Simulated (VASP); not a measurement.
# CdPbS2 (R-3m) in VASP: further runs

CdPbS2 is run at these levels: r2SCAN; tasks: single point.

All numbers are computed with VASP 6.6.1; they aren't measurements. Logs are shortened: lines on timing, memory, paths and dates and some standing lists are left out, and cuts for length are marked.

## Step 1: The cell of the first run

The structure is trigonal, space group R-3m (No. 166). Conventional cell: a = 3.967 Å, b = 3.967 Å, c = 19.323 Å, α = 90.00°, β = 90.00°, γ = 120.00°. Within 3.6 Å of Cd (site symmetry -3m) lie 6 S at 2.71 Å. Within 3.8 Å of Pb (site symmetry -3m) lie 6 S at 2.90 Å. S (site symmetry 3m) has 3 Cd at 2.71 Å and 3 Pb at 2.90 Å within 3.6 Å.

## Step 2: Single point, r2SCAN

POSCAR reads:

```
CdPbS2
1.0
    1.9833877497      1.1451095500      6.4410560620
   -1.9833877497      1.1451095500      6.4410560620
    0.0000000000     -2.2902191000      6.4410560620
Cd Pb S
1 1 2
Direct
    0.0000000000      0.0000000000      0.0000000000
    0.5000000000      0.5000000000      0.5000000000
    0.7412780000      0.7412780000      0.7412780000
    0.2587220000      0.2587220000      0.2587220000
```

INCAR.step1 reads:

```
SYSTEM = CdPbS2
ALGO = Normal ; EDIFF = 1E-4
ENCUT = 520 ; GGA = PE
ISMEAR = 1 ; LASPH = .TRUE.
LCHARG = .FALSE. ; LREAL = .FALSE.
LWAVE = .TRUE. ; NBANDS = 27
NELM = 80 ; PREC = Accurate
SIGMA = 0.01
```

INCAR.step2 reads:

```
SYSTEM = CdPbS2
ALGO = Normal ; EDIFF = 1E-6
ENCUT = 520 ; ISIF = 2
ISMEAR = 1 ; ISTART = 1
LASPH = .TRUE. ; LCHARG = .FALSE.
LMIXTAU = .TRUE. ; LREAL = .FALSE.
LWAVE = .FALSE. ; METAGGA = R2SCAN
NBANDS = 27 ; NELM = 80
PREC = Accurate ; SIGMA = 0.01
```

KPOINTS reads:

```
k-points
0
G
  6 6 6
  0 0 0
```

Potentials or basis: VASP PAW PBE potentials, release 64 (Cd, Pb_d, S).

Launch:

```
$ cat potpaw_PBE.64/Cd/POTCAR potpaw_PBE.64/Pb_d/POTCAR potpaw_PBE.64/S/POTCAR > POTCAR
$ cp INCAR.step1 INCAR
$ mpirun -np 1 vasp_std > vasp.out
$ cp INCAR.step2 INCAR
$ mpirun -np 1 vasp_std > vasp.out
```

OUTCAR:

```text
SYSTEM = CdPbS2
   EDIFF = 1E-6
   ENCUT = 520
   ISIF = 2
   ISMEAR = 1
   ISTART = 1
   LASPH = .TRUE.
   LREAL = .FALSE.
   METAGGA = R2SCAN
   NELM = 80
   PREC = Accurate

 ion  position               nearest neighbor table
   1  0.000  0.000  0.000-   3 2.71   3 2.71   4 2.71   4 2.71   3 2.71   4 2.71   2 3.95   2 3.95
                             2 3.95   2 3.95   2 3.95   2 3.95
   2  0.500  0.500  0.500-   4 2.90   4 2.90   3 2.90   3 2.90   4 2.90   3 2.90   1 3.95   1 3.95
                             1 3.95   1 3.95   1 3.95   1 3.95
   3  0.741  0.741  0.741-   1 2.71   1 2.71   1 2.71   2 2.90   2 2.90   2 2.90
   4  0.259  0.259  0.259-   1 2.71   1 2.71   1 2.71   2 2.90   2 2.90   2 2.90

  LATTYP: Found a trigonal (rhomboedric) cell.
 ALAT       =     6.8361031327
 COS(alpha) =     0.8316441974

  Lattice vectors:

 A1 = (   1.9833877497,   1.1451095500,   6.4410560620)
 A2 = (  -1.9833877497,   1.1451095500,   6.4410560620)
 A3 = (   0.0000000000,  -2.2902191000,   6.4410560620)

Analysis of symmetry for initial positions (statically):
=====================================================================
 Subroutine PRICEL returns:
 Original cell was already a primitive cell.

 Routine SETGRP: Setting up the symmetry group for a
 trigonal (rhombohedral) supercell.

 Subroutine GETGRP returns: Found 12 space group operations
 (whereof 12 operations were pure point group operations)
 out of a pool of 12 trial point group operations.

The static configuration has the point symmetry D_3d.

Analysis of symmetry for dynamics (positions and initial velocities):
=====================================================================
 Subroutine PRICEL returns:
 Original cell was already a primitive cell.

 Routine SETGRP: Setting up the symmetry group for a
 trigonal (rhombohedral) supercell.

 Subroutine GETGRP returns: Found 12 space group operations
 (whereof 12 operations were pure point group operations)
 out of a pool of 12 trial point group operations.

The dynamic configuration has the point symmetry D_3d.

 Subroutine INISYM returns: Found 12 space group operations
 (whereof 12 operations are pure point group operations),
 and found     1 'primitive' translations

----------------------------------------------------------------------------------------

                                     Primitive cell

  volume of cell :      87.7734

  direct lattice vectors                    reciprocal lattice vectors
     1.983387750  1.145109550  6.441056062     0.252093924  0.145546482  0.051751348
    -1.983387750  1.145109550  6.441056062    -0.252093924  0.145546482  0.051751348
     0.000000000 -2.290219100  6.441056062     0.000000000 -0.291092964  0.051751348

  length of vectors
     6.836103133  6.836103133  6.836103182     0.295657448  0.295657448  0.295657430

  position of ions in fractional coordinates (direct lattice)
     0.000000000  0.000000000  0.000000000
     0.500000000  0.500000000  0.500000000
     0.741278000  0.741278000  0.741278000
     0.258722000  0.258722000  0.258722000

  ion indices of the primitive-cell ions
   primitive index   ion index
                 1           1
                 2           2
                 3           3
                 4           4

----------------------------------------------------------------------------------------

 KPOINTS: k-points

Automatic generation of k-mesh.
 Grid dimensions read from file:
 generate k-points for:    6    6    6

 Generating k-lattice:

  Cartesian coordinates                     Fractional coordinates (reciprocal lattice)
     0.042015654  0.024257747  0.008625225     0.166666667  0.000000000  0.000000000
    -0.042015654  0.024257747  0.008625225     0.000000000  0.166666667  0.000000000
     0.000000000 -0.048515494  0.008625225     0.000000000  0.000000000  0.166666667

  Length of vectors
     0.049276241  0.049276241  0.049276238

  Shift w.r.t. Gamma in fractional coordinates (k-lattice)
     0.000000000  0.000000000  0.000000000

 Subroutine IBZKPT returns following result:
 ===========================================

 Found     32 irreducible k-points:

 Following reciprocal coordinates:
            Coordinates               Weight
  0.000000  0.000000  0.000000      1.000000
  0.166667 -0.000000 -0.000000      6.000000
  0.333333 -0.000000 -0.000000      6.000000
  0.500000 -0.000000  0.000000      3.000000
  0.166667  0.166667 -0.000000      6.000000
  0.333333  0.166667 -0.000000     12.000000
[... 16 lines left out ...]
  0.500000  0.500000  0.166667      6.000000
 -0.333333  0.500000  0.166667     12.000000
 [... further k-points ...]
   k-points           NKPTS =     32   k-points in BZ     NKDIM =     32   number of bands    NBANDS=     27
   number of dos      NEDOS =    301   number of ions     NIONS =      4
   total plane-waves  NPLWV = 157464
   dimension x,y,z NGX =    54 NGY =   54 NGZ =   54
   dimension x,y,z NGXF=   108 NGYF=  108 NGZF=  108
   ions per type =               1   1   2
   NGX,Y,Z   is equivalent  to a cutoff of  13.13, 13.13, 13.13 a.u.
   NGXF,Y,Z  is equivalent  to a cutoff of  26.26, 26.26, 26.26 a.u.
 SYSTEM =  CdPbS2
   PREC   = accura    normal or accurate (medium, high low for compatibility)
   ISTART =      1    job   : 0-new  1-cont  2-samecut
   ICHARG =      0    charge: 1-file 2-atom 10-const
   ISPIN  =      1    spin polarized calculation?
   LNONCOLLINEAR =      F non collinear calculations
   LSORBIT =      F    spin-orbit coupling
   LASPH  =      T    aspherical Exc in radial PAW
   ENCUT  =  520.0 eV  38.22 Ry    6.18 a.u.  12.71 12.71 12.71*2*pi/ulx,y,z
   NELM   =     80;   NELMIN=  2; NELMDL=  0     # of ELM steps
   EDIFF  = 0.1E-05   stopping-criterion for ELM
   LREAL  =      F    real-space projection
   EDIFFG = 0.1E-04   stopping-criterion for IOM
   NSW    =      0    number of steps for IOM
   IBRION =     -1    ionic relax: 0-MD 1-quasi-New 2-CG
   NFREE  =      0    steps in history (QN), initial steepest desc. (CG)
   ISIF   =      2    stress and relaxation
   ISYM   =      2    0-nonsym 1-usesym 2-fastsym
   POTIM  = 0.5000    time-step for ionic-motion
   TEBEG  =    0.0;   TEEND  =   0.0 temperature during run
   PSTRESS=    0.0 pullay stress
   NELECT =      38.0000    total number of electrons
   NUPDOWN=      -1.0000    fix difference up-down
   EMIN   =  10.00;   EMAX   =-10.00  energy-range for DOS
   EFERMI =   0.00;   METHOD = LEGACY
   ISMEAR =     1;   SIGMA  =   0.01  broadening in eV -4-tet -1-fermi 0-gaus
   EFERMI_NEDOS =   21; number of points for ismear=-14 and -15
   IALGO  =     38    algorithm
   IMIX   =      4    mixing-type and parameters
     AMIX     =   0.40;   BMIX     =  1.00
     AMIX_MAG =   1.60;   BMIX_MAG =  1.00
  volume/ion in A,a.u.               =      21.94       148.08
  Fermi-wavevector in a.u.,A,eV,Ry     =   1.238459  2.340349 20.868360  1.533781
  Thomas-Fermi vector in A             =   2.372984
   LORBIT       =      0    0 simple, 1 ext, 2 COOP (PROOUT), +10 PAW based schemes
   METAGGA = R2SCAN    functional components
   LHFCALC =     F    Hartree Fock is set to
   AEXX    =    0.0000 exact exchange contribution
   IVDW    =     0    specifies the selected vdW correction
   LEPSILON=     F    determine dielectric tensor
   LRPA    =     F    only Hartree local field effects (RPA)
 non-spin polarized calculation
 Methfessel and Paxton  Order N= 1 SIGMA  =   0.01
  energy-cutoff  :      520.00
  volume of cell :       87.77
 maximum number of plane-waves:      2411
 NGX is ok and might be reduce to    54
   NGX = 25   NGY = 25   NGZ = 25

 number of electron      38.0000000 magnetization

 Free energy of the ion-electron system (eV)
  ---------------------------------------------------
  ext. energy  EPLUGINS =         0.00000000
  ---------------------------------------------------
  free energy    TOTEN  =       -94.98818275 eV

  energy without entropy =      -94.98818275  energy(sigma->0) =      -94.98818275

 E-fermi :   5.3500     XC(G=0): -10.8815

 val. band max:        5.3017275284   @ k =   0.5000   0.5000   0.5000
 cond. band min:       6.3787026271   @ k =   0.5000  -0.0000   0.0000
 fundamental gap:      1.0769750987
 Fermi energy:         5.3500358988

 k-point     1 :       0.0000    0.0000    0.0000
  band No.  band energies     occupation
      1     -12.1456      2.00000
      2     -12.1456      2.00000
      3     -12.1215      2.00000
      4     -12.0821      2.00000
      5     -12.0821      2.00000
      6      -9.2248      2.00000
[... 19 lines left out ...]
     26      13.2841      0.00000
     27      13.5317      0.00000

 k-point     2 :       0.1667   -0.0000   -0.0000
  band No.  band energies     occupation
      1     -12.1681      2.00000
      2     -12.1251      2.00000
      3     -12.1100      2.00000
      4     -12.1002      2.00000
      5     -12.0843      2.00000
      6      -8.9816      2.00000
[... 19 lines left out ...]
     26      12.6924      0.00000
     27      13.2332      0.00000

 k-point     3 :       0.3333   -0.0000   -0.0000
  band No.  band energies     occupation
      1     -12.2295      2.00000
      2     -12.1301      2.00000
      3     -12.1034      2.00000
      4     -12.0749      2.00000
      5     -12.0690      2.00000
      6      -8.3755      2.00000
[... 19 lines left out ...]
     26      12.8243      0.00000
     27      12.9770      0.00000

 k-point     4 :       0.5000   -0.0000    0.0000
  band No.  band energies     occupation
      1     -12.2621      2.00000
      2     -12.1394      2.00000
      3     -12.1048      2.00000
      4     -12.0598      2.00000
      5     -12.0489      2.00000
      6      -7.9544      2.00000
[... 19 lines left out ...]
     26      12.9768      0.00000
     27      13.0319      0.00000
[... 516 lines left out ...]
      4     -12.0757      2.00000
      5     -12.0567      2.00000
      6      -7.9607      2.00000
[... 19 lines left out ...]
     26      13.1847      0.00000
     27      14.9642      0.00000

 k-point    23 :       0.5000    0.5000    0.1667
  band No.  band energies     occupation
      1     -12.2309      2.00000
      2     -12.1304      2.00000
      3     -12.1034      2.00000
      4     -12.0744      2.00000
      5     -12.0690      2.00000
      6      -8.1690      2.00000
[... 19 lines left out ...]
     26      13.7879      0.00000
     27      13.8684      0.00000

 k-point    24 :      -0.3333    0.5000    0.1667
  band No.  band energies     occupation
      1     -12.2341      2.00000
      2     -12.1295      2.00000
      3     -12.1228      2.00000
      4     -12.0757      2.00000
      5     -12.0563      2.00000
      6      -7.8717      2.00000
[... 19 lines left out ...]
     26      13.0965      0.00000
     27      14.2243      0.00000

 [... further k-points ...]
[... 5 lines left out ...]
  --------------------------------------------------------------------------------------
  -------------------------------------------------------------------------------------
  Total        2.6651743      2.6651747      2.8509043     -0.0000000      0.0000000     -0.0000000
  in kB       48.6489198     48.6489282     52.0391545     -0.0000000      0.0000000     -0.0000000
  external PRESSURE =      49.7790009 kB  Pullay stress =       0.0000000 kB

 VOLUME and BASIS-vectors are now :
 -----------------------------------------------------------------------------
  energy-cutoff  :      520.00
  volume of cell :       87.77
      direct lattice vectors                 reciprocal lattice vectors
     1.983387750  1.145109550  6.441056062     0.252093924  0.145546482  0.051751348
    -1.983387750  1.145109550  6.441056062    -0.252093924  0.145546482  0.051751348
     0.000000000 -2.290219100  6.441056062     0.000000000 -0.291092964  0.051751348

 POSITION                                       TOTAL-FORCE (eV/Angst)
 -----------------------------------------------------------------------------------
      0.00000      0.00000      0.00000         0.000000      0.000000     -0.000000
      0.00000      0.00000      9.66158        -0.000000     -0.000000     -0.000000
      0.00000      0.00000     14.32384         0.000000      0.000000      0.004803
      0.00000      0.00000      4.99933         0.000000     -0.000000     -0.004803
 -----------------------------------------------------------------------------------
    total drift:                                0.000000     -0.000000      0.000000

  FREE ENERGIE OF THE ION-ELECTRON SYSTEM (eV)
  ---------------------------------------------------
  free  energy   TOTEN  =       -94.9881827485 eV

  energy  without entropy=      -94.9881827485  energy(sigma->0) =      -94.98818275
```

Run time: 6.1 min. Hardware: 1 thread of Intel Xeon 6975P-C (Granite Rapids), shared host; peak memory 0.46 GiB.

What came out:

| Item | Value |
| --- | --- |
| Free energy | -94.9882 eV |
| Pressure | 5.0 GPa |
| Largest force | 0.005 eV/Å |
| Band gap on the k mesh | 1.08 eV, indirect (least direct gap 1.51 eV) |

Forces in eV/Å, atoms in the order of the input:
```
Cd   0.000  0.000  0.000
Pb   0.000  0.000  0.000
S    0.000  0.000  0.005
S    0.000  0.000 -0.005
```

Stress tensor (GPa, compression positive):
```
4.86 0.00 0.00
0.00 4.86 0.00
0.00 0.00 5.20
```

Caveat: the PAW data sets were made with another functional, which shifts forces and pressure a little; spin-orbit coupling is left out, which moves the levels of the heavy elements.

[end of part 1 of 3]
